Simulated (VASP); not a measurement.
A run of VASP 6.6.1:

The input INCAR:

```
SYSTEM = Mg
ALGO = Normal
EDIFF = 1E-7
ENCUT = 520
GGA = RE
ISIF = 2
ISMEAR = -1
IVDW = 13
LASPH = .True.
LCHARG = .False.
LREAL = .False.
LWAVE = .False.
NBANDS = 9
NELM = 60
PREC = Accurate
SIGMA = 0.05
```

The input KPOINTS:

```
k-points
0
Gamma
  10 10 5
  0 0 0
```

The input POSCAR:

```
Mg
1.0
    3.1776744025      0.0000000000      0.0000000000
   -1.5888372013      2.7519467575      0.0000000000
    0.0000000000      0.0000000000      5.3170178204
Mg
2
Direct
    0.6666666667      0.3333333333      0.7500000000
    0.3333333333      0.6666666667      0.2500000000
```

Potentials or basis: VASP PAW PBE potentials, release 64 (Mg).

Command:

```sh
$ cat potpaw_PBE.64/Mg/POTCAR > POTCAR
$ mpirun -np 1 vasp_std > vasp.out
```

Hardware: 1 thread of Intel(R) Xeon(R) Platinum 8488C (Sapphire Rapids), on a shared host.

**Question.** How long does it take, and how much memory?

**Answer.** It took 8.5 s on 1 thread of Intel(R) Xeon(R) Platinum 8488C (Sapphire Rapids), on a shared host, peak memory 0.16 GiB. Counts: scf iterations 11, k points 42.
